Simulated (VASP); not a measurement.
# Cu2O (Cuprite): structure and properties in VASP, part 3 of 5

How well does r2SCAN reproduce what experiment finds for Cu2O (Cuprite)? The cell is relaxed first, and properties follow on it. Left out of this account: 1 further run (core levels: core levels are not valid at this level). The start is a cell from a database of measured crystal structures.

VASP 6.6.1, plane waves and PAW; the level of theory is named at each step.

So far, gap on the k-mesh (eV): step 2 (full relaxation (r2SCAN)) 0.765; step 5 (density of states (r2SCAN)) 0.765. The relaxed cell has a = 4.260 Å (conventional setting).

The database entry behind the starting cell differs from later determinations by our own check (0.1 to 0.3 % short, probably kX units), so it need not match the best structure at ambient conditions.

**6. Zone-centre phonons (r2SCAN)**

Level of this step: r2SCAN; plane waves and PAW (Cu, O) (VASP).

Zone-centre modes test whether the atoms sit at a minimum within this cell. IBRION = 6 takes the force constants from differences of forces between displaced cells, so the forces must be tight.

The input, INCAR:

```
SYSTEM = Cu2O
PREC = Accurate
ENCUT = 520
EDIFF = 1E-08
NELM = 100
ISMEAR = 0
SIGMA = 0.05
LREAL = .FALSE.
ALGO = Normal
METAGGA = R2SCAN
LASPH = .TRUE.
NBANDS = 34
LORBIT = 11
LWAVE = .FALSE.
LCHARG = .FALSE.
KPAR = 4
IBRION = 6
NFREE = 2
POTIM = 0.015
ISIF = 2
NSW = 1
```

The input, POSCAR:

```
Cu2O
1.0
    4.2600000000      0.0000000000      0.0000000000
    0.0000000000      4.2600000000      0.0000000000
    0.0000000000      0.0000000000      4.2600000000
Cu O
4 2
Direct
    0.2500000000      0.2500000000      0.2500000000
    0.2500000000      0.7500000000      0.7500000000
    0.7500000000      0.7500000000      0.2500000000
    0.7500000000      0.2500000000      0.7500000000
    0.0000000000      0.0000000000      0.0000000000
    0.5000000000      0.5000000000      0.5000000000
```

The input, KPOINTS:

```
Automatic mesh
0
Gamma
5 5 5
0 0 0
```

The projector-augmented-wave data sets are Cu and O (PBE family, release 64).

The run is started by

```bash
$ mpirun -np 4 vasp_std
```

Output:

```text
[... set-up lines as in an earlier step ...]
 entering main loop
       N       E                     dE             d eps       ncg     rms          rms(c)
[... 14 cycles as in an earlier step ...]
DAV:  15    -0.582066775029E+02    0.45643E-06   -0.12463E-05   888   0.222E-02    0.309E-03
DAV:  16    -0.582066773589E+02    0.14401E-06   -0.56641E-07  1016   0.969E-03    0.132E-03
DAV:  17    -0.582066776373E+02   -0.27839E-06   -0.23596E-07   966   0.720E-03    0.329E-04
DAV:  18    -0.582066777050E+02   -0.67688E-07   -0.84871E-09   428   0.114E-03    0.158E-04
DAV:  19    -0.582066777038E+02    0.11951E-08   -0.37990E-09   424   0.125E-03
   1 F= -.58206678E+02 E0= -.58206678E+02  d E =-.680551E-14
 Found     2 degrees of freedom:
 Finite differences POTIM= 0.01500 DOF=   2
 bond charge predicted
       N       E                     dE             d eps       ncg     rms          rms(c)
DAV:   1    -0.582020763511E+02    0.46014E-02   -0.13177E+00  2728   0.658E+00    0.122E-01
DAV:   2    -0.582056941305E+02   -0.36178E-02   -0.20139E-02  4018   0.167E+00    0.110E-01
DAV:   3    -0.582055883092E+02    0.10582E-03   -0.85414E-04  3172   0.951E-01    0.678E-02
DAV:   4    -0.582055769062E+02    0.11403E-04   -0.16629E-04  4324   0.389E-01    0.491E-02
DAV:   5    -0.582055619907E+02    0.14916E-04   -0.12584E-04  4526   0.297E-01    0.148E-02
DAV:   6    -0.582055651076E+02   -0.31169E-05   -0.23095E-05  4066   0.955E-02    0.558E-03
DAV:   7    -0.582055653529E+02   -0.24526E-06   -0.26100E-06  3436   0.292E-02    0.379E-03
DAV:   8    -0.582055648672E+02    0.48564E-06   -0.76488E-07  3866   0.315E-02    0.229E-03
DAV:   9    -0.582055646265E+02    0.24073E-06   -0.52941E-07  4374   0.222E-02    0.106E-03
DAV:  10    -0.582055646162E+02    0.10229E-07   -0.59006E-08  2844   0.613E-03    0.559E-04
DAV:  11    -0.582055646811E+02   -0.64854E-07   -0.78097E-08  2738   0.417E-03    0.315E-04
DAV:  12    -0.582055647041E+02   -0.22984E-07   -0.10192E-08  1484   0.163E-03    0.142E-04
DAV:  13    -0.582055646960E+02    0.81327E-08   -0.76061E-09  1462   0.166E-03
   2 F= -.58205565E+02 E0= -.58205565E+02  d E =-.702994E-14
[...]
3 F= -.58205565E+02 E0= -.58205565E+02  d E =-.703606E-14
[...]
4 F= -.58204685E+02 E0= -.58204685E+02  d E =-.844845E-15
 Finite differences progress:
  Degree of freedom:   2/  2
  Displacement:        1/  2
  Total:               3/  4
 bond charge predicted
       N       E                     dE             d eps       ncg     rms          rms(c)
DAV:   1    -0.581978950190E+02    0.67901E-02   -0.31223E+00  1900   0.861E+00    0.274E-01
DAV:   2    -0.582048537936E+02   -0.69588E-02   -0.10292E-01  2576   0.289E+00    0.120E-01
DAV:   3    -0.582048185529E+02    0.35241E-04   -0.30584E-03  2606   0.186E+00    0.111E-01
DAV:   4    -0.582046806564E+02    0.13790E-03   -0.73814E-04  2454   0.108E+00    0.411E-02
DAV:   5    -0.582046791282E+02    0.15282E-05   -0.32962E-04  3106   0.373E-01    0.131E-02
DAV:   6    -0.582046844870E+02   -0.53588E-05   -0.58710E-05  2088   0.701E-02    0.110E-02
DAV:   7    -0.582046853503E+02   -0.86338E-06   -0.38077E-06  2490   0.621E-02    0.351E-03
DAV:   8    -0.582046852212E+02    0.12912E-06   -0.10826E-06  2864   0.184E-02    0.788E-04
DAV:   9    -0.582046851918E+02    0.29443E-07   -0.20812E-07  2314   0.595E-03    0.602E-04
DAV:  10    -0.582046852157E+02   -0.23946E-07   -0.28408E-08  1282   0.285E-03    0.370E-04
DAV:  11    -0.582046852392E+02   -0.23473E-07   -0.19608E-08  1082   0.413E-03    0.237E-04
DAV:  12    -0.582046852406E+02   -0.13779E-08   -0.89352E-09  1026   0.310E-03
   5 F= -.58204685E+02 E0= -.58204685E+02  d E =-.845314E-15
 Finite differences progress:
  Degree of freedom:   2/  2
  Displacement:        2/  2
  Total:               4/  4
```

The job ended after 3.3 min (4 MPI ranks of AMD EPYC 9R45, shared host; peak memory 1.1 GiB).

Parts of OUTCAR (step 6):

```text
   NELECT =      56.0000    total number of electrons

 E-fermi :   4.8571

 k-point     1 :       0.0000    0.0000    0.0000
  band No.  band energies     occupation
    ...
     24       2.9436      2.00000
     25       2.9461      2.00000
     26       4.5939      2.00000
     27       4.5950      2.00000
     28       4.5968      2.00000
     29       5.3602      0.00000
     30       6.1043      0.00000
     31       6.1049      0.00000
     32      13.0335      0.00000
     33      13.0570      0.00000
    ...

  Total       -0.0250673     -0.0177795     -0.0177795      0.0000000     -0.2464423      0.0000000
  in kB       -0.5195037     -0.3684685     -0.3684685      0.0000000     -5.1073659      0.0000000
  external PRESSURE =      -0.4188136 kB  Pullay stress =       0.0000000 kB

 POSITION                                       TOTAL-FORCE (eV/Angst)
 -----------------------------------------------------------------------------------
      1.06500      1.06500      1.06500        -0.071035     -0.055685     -0.055685
      1.06500      3.19500      3.19500        -0.071035      0.055685      0.055685
      3.19500      3.19500      1.06500        -0.072867     -0.058440      0.058440
      3.19500      1.06500      3.19500        -0.072867      0.058440     -0.058440
     -0.01500      0.00000      0.00000         0.266368      0.000000      0.000000
      2.13000      2.13000      2.13000         0.021437      0.000000     -0.000000
 -----------------------------------------------------------------------------------
    total drift:                               -0.006362     -0.000000     -0.000002

  FREE ENERGIE OF THE ION-ELECTRON SYSTEM (eV)
  ---------------------------------------------------
  free  energy   TOTEN  =       -58.2046852406 eV

  energy  without entropy=      -58.2046852406  energy(sigma->0) =      -58.20468524

 Eigenvectors and eigenvalues of the dynamical matrix
 ----------------------------------------------------

   1 f  =   19.466348 THz   122.310671 2PiTHz  649.327471 cm-1    80.506310 meV
             X         Y         Z           dx          dy          dz
      1.065000  1.065000  1.065000    -0.129696   -0.129696   -0.155746
      1.065000  3.195000  3.195000     0.129696   -0.129696   -0.155746
      3.195000  3.195000  1.065000     0.129696    0.129696   -0.155746
      3.195000  1.065000  3.195000    -0.129696    0.129696   -0.155746
      0.000000  0.000000  0.000000     0.000000   -0.000000    0.619840
      2.130000  2.130000  2.130000     0.000000   -0.000000    0.619840

   2 f  =   19.466348 THz   122.310671 2PiTHz  649.327471 cm-1    80.506310 meV
             X         Y         Z           dx          dy          dz
      1.065000  1.065000  1.065000    -0.158545   -0.178781   -0.153271
      1.065000  3.195000  3.195000     0.095474   -0.126259   -0.100749
      3.195000  3.195000  1.065000    -0.158545   -0.178781    0.153271
      3.195000  1.065000  3.195000     0.095474   -0.126259    0.100749
      0.000000  0.000000  0.000000     0.125506    0.607001    0.000000
      2.130000  2.130000  2.130000     0.125506    0.607001   -0.000000

   3 f  =   19.466348 THz   122.310671 2PiTHz  649.327471 cm-1    80.506310 meV
             X         Y         Z           dx          dy          dz
      1.065000  1.065000  1.065000     0.126259    0.095474    0.100749
      1.065000  3.195000  3.195000     0.178781   -0.158545   -0.153271
      3.195000  3.195000  1.065000     0.126259    0.095474   -0.100749
      3.195000  1.065000  3.195000     0.178781   -0.158545    0.153271
      0.000000  0.000000  0.000000    -0.607001    0.125506    0.000000
      2.130000  2.130000  2.130000    -0.607001    0.125506    0.000000

   4 f  =   15.797152 THz    99.256436 2PiTHz  526.936284 cm-1    65.331743 meV
             X         Y         Z           dx          dy          dz
      1.065000  1.065000  1.065000    -0.000000   -0.000000   -0.000000
[...]
3.195000  1.065000  3.195000     0.288675   -0.288675    0.288675
      0.000000  0.000000  0.000000     0.000000   -0.000000    0.000000
      2.130000  2.130000  2.130000     0.000000    0.000000   -0.000000

   8 f  =    4.376863 THz    27.500641 2PiTHz  145.996434 cm-1    18.101243 meV
             X         Y         Z           dx          dy          dz
      1.065000  1.065000  1.065000    -0.064307   -0.259271   -0.438354
      1.065000  3.195000  3.195000     0.211165    0.334674    0.155592
      3.195000  3.195000  1.065000    -0.070152   -0.265116    0.436908
      3.195000  1.065000  3.195000     0.217010    0.328829   -0.157037
      0.000000  0.000000  0.000000    -0.211655   -0.100249    0.002083
      2.130000  2.130000  2.130000    -0.211655   -0.100249    0.002083

   9 f  =    4.376863 THz    27.500641 2PiTHz  145.996434 cm-1    18.101243 meV
             X         Y         Z           dx          dy          dz
      1.065000  1.065000  1.065000     0.238493   -0.290321    0.170735
      1.065000  3.195000  3.195000    -0.170832   -0.016677    0.444379
      3.195000  3.195000  1.065000     0.403485   -0.125329   -0.129939
      3.195000  1.065000  3.195000    -0.335824    0.148315   -0.403583
      0.000000  0.000000  0.000000    -0.097514    0.204661   -0.058796
      2.130000  2.130000  2.130000    -0.097514    0.204661   -0.058796

  10 f  =    4.376863 THz    27.500641 2PiTHz  145.996434 cm-1    18.101243 meV
             X         Y         Z           dx          dy          dz
      1.065000  1.065000  1.065000    -0.401945   -0.266583    0.035635
      1.065000  3.195000  3.195000     0.385745   -0.332098   -0.029880
      3.195000  3.195000  1.065000     0.234206    0.369568    0.121659
      3.195000  1.065000  3.195000    -0.250405    0.304052    0.187174
      0.000000  0.000000  0.000000     0.023347   -0.054002   -0.226695
      2.130000  2.130000  2.130000     0.023347   -0.054002   -0.226695

  11 f  =    2.689693 THz    16.899839 2PiTHz   89.718496 cm-1    11.123671 meV
             X         Y         Z           dx          dy          dz
      1.065000  1.065000  1.065000    -0.329018   -0.044800    0.373818
      1.065000  3.195000  3.195000    -0.329018    0.044800   -0.373818
      3.195000  3.195000  1.065000     0.329018    0.044800    0.373818
      3.195000  1.065000  3.195000     0.329018   -0.044800   -0.373818
      0.000000  0.000000  0.000000    -0.000000    0.000000    0.000000
      2.130000  2.130000  2.130000    -0.000000    0.000000   -0.000000

  12 f  =    2.689693 THz    16.899839 2PiTHz   89.718496 cm-1    11.123671 meV
             X         Y         Z           dx          dy          dz
      1.065000  1.065000  1.065000     0.241690   -0.405783    0.164093
      1.065000  3.195000  3.195000     0.241690    0.405783   -0.164093
      3.195000  3.195000  1.065000    -0.241690    0.405783    0.164093
      3.195000  1.065000  3.195000    -0.241690   -0.405783   -0.164093
      0.000000  0.000000  0.000000    -0.000000   -0.000000    0.000000
      2.130000  2.130000  2.130000    -0.000000   -0.000000    0.000000

  13 f  =    2.207699 THz    13.871383 2PiTHz   73.640918 cm-1     9.130306 meV
             X         Y         Z           dx          dy          dz
      1.065000  1.065000  1.065000    -0.481853    0.294191    0.187662
      1.065000  3.195000  3.195000     0.481853    0.319900    0.161954
      3.195000  3.195000  1.065000     0.132238   -0.319900   -0.187662
      3.195000  1.065000  3.195000    -0.132238   -0.294191   -0.161954
      0.000000  0.000000  0.000000    -0.000000   -0.000000    0.000000
      2.130000  2.130000  2.130000    -0.000000   -0.000000    0.000000
    [... 42 further lines ...]
      3.195000  1.065000  3.195000    -0.453034   -0.091784   -0.012035
      0.000000  0.000000  0.000000    -0.240537   -0.055565   -0.000860
      2.130000  2.130000  2.130000    -0.240537   -0.055565   -0.000860

 ELASTIC MODULI CONTR FROM IONIC RELAXATION (kBar)
 Direction    XX          YY          ZZ          XY          YZ          ZX
 --------------------------------------------------------------------------------
 XX          -0.0000     -0.0000     -0.0000     -0.0000     -0.0000     -0.0000
 YY          -0.0000     -0.0000     -0.0000     -0.0000      0.0000      0.0000
 ZZ          -0.0000     -0.0000     -0.0000     -0.0000      0.0000      0.0000
 XY           0.0000      0.0000     -0.0000   -684.6190      0.0000     -0.0000
 YZ          -0.0000      0.0000      0.0000      0.0000   -684.6190     -0.0000
 ZX          -0.0000      0.0000      0.0000     -0.0000     -0.0000   -684.6190
 --------------------------------------------------------------------------------

[... 9 parts as in an earlier step ...]

[... 8 further parts left out ...]
```

The last energy, forces, stress and levels in OUTCAR belong to the last displaced cell, not to the cell of POSCAR.

Numbers from this step:

| Quantity | Value |
| --- | --- |
| bands | 34 |
| irreducible k-points | 10 |
| pressure of the cell | -0.05853 GPa |
| largest force of the cell | 0 eV/Å |

Transverse limit, no LO-TO splitting. Modes at Γ, with each element's share of the kinetic energy (negative means imaginary):

```tsv
mode	frequency (cm⁻¹)	symmetry	Cu %	O %
1	-6.2	acoustic	88	12
2	-6.2	acoustic	88	12
3	-6.2	acoustic	88	12
4	73.6	T2u	100	0
5	73.6	T2u	100	0
6	73.6	T2u	100	0
7	89.7	Eu	100	0
8	89.7	Eu	100	0
9	146.0	T1u	89	11
10	146.0	T1u	89	11
11	146.0	T1u	89	11
12	356.6	A2u	100	0
13	526.9	T2g	0	100
14	526.9	T2g	0	100
15	526.9	T2g	0	100
16	649.3	T1u	23	77
17	649.3	T1u	23	77
18	649.3	T1u	23	77
```

Displacements in mode 4 (73.6 cm⁻¹), the largest set to 1:
```
Cu1 -0.21  0.36 -0.16
Cu2  0.21 -0.79  1.00
Cu3 -0.64  0.79  0.16
Cu4  0.64 -0.36 -1.00
O5   0.00  0.00  0.00
O6   0.00  0.00  0.00
```

Displacements in mode 9 (146.0 cm⁻¹), the largest set to 1:
```
Cu1 -0.89 -0.59  0.08
Cu2  0.85 -0.74 -0.07
Cu3  0.52  0.82  0.27
Cu4 -0.55  0.67  0.41
O5   0.10 -0.24 -1.00
O6   0.10 -0.24 -1.00
```

The three acoustic modes lie within 6.2 cm⁻¹ of zero, and all others are real. By the characters of their eigenvectors the optical modes sort into (cm⁻¹) Raman active: T2g 527; infrared active: T1u 146, T1u 649; silent: T2u 74, Eu 90, A2u 357. With a centre of inversion no mode is active in both.

[end of part 3 of 5]

[Lines on the potential files, build, host, timing and source positions are cut from VASP's logs without a mark.]

[Logs are printed without paths, hosts, clocks, repeated set-up lines and the standing remarks that a program may print on its own settings, such as how far it seeks lower states.]

[Hosts, paths, dates, database ids (printed as entryN), source tags and the programs' standing remarks are cut or masked in the printed files.]

[A measured line is paired with the nearest computed mode of its activity, which favours agreement.]

[In band tables of VASP the shares of atoms and orbitals are scaled to a sum of 1 inside the atoms' spheres.]
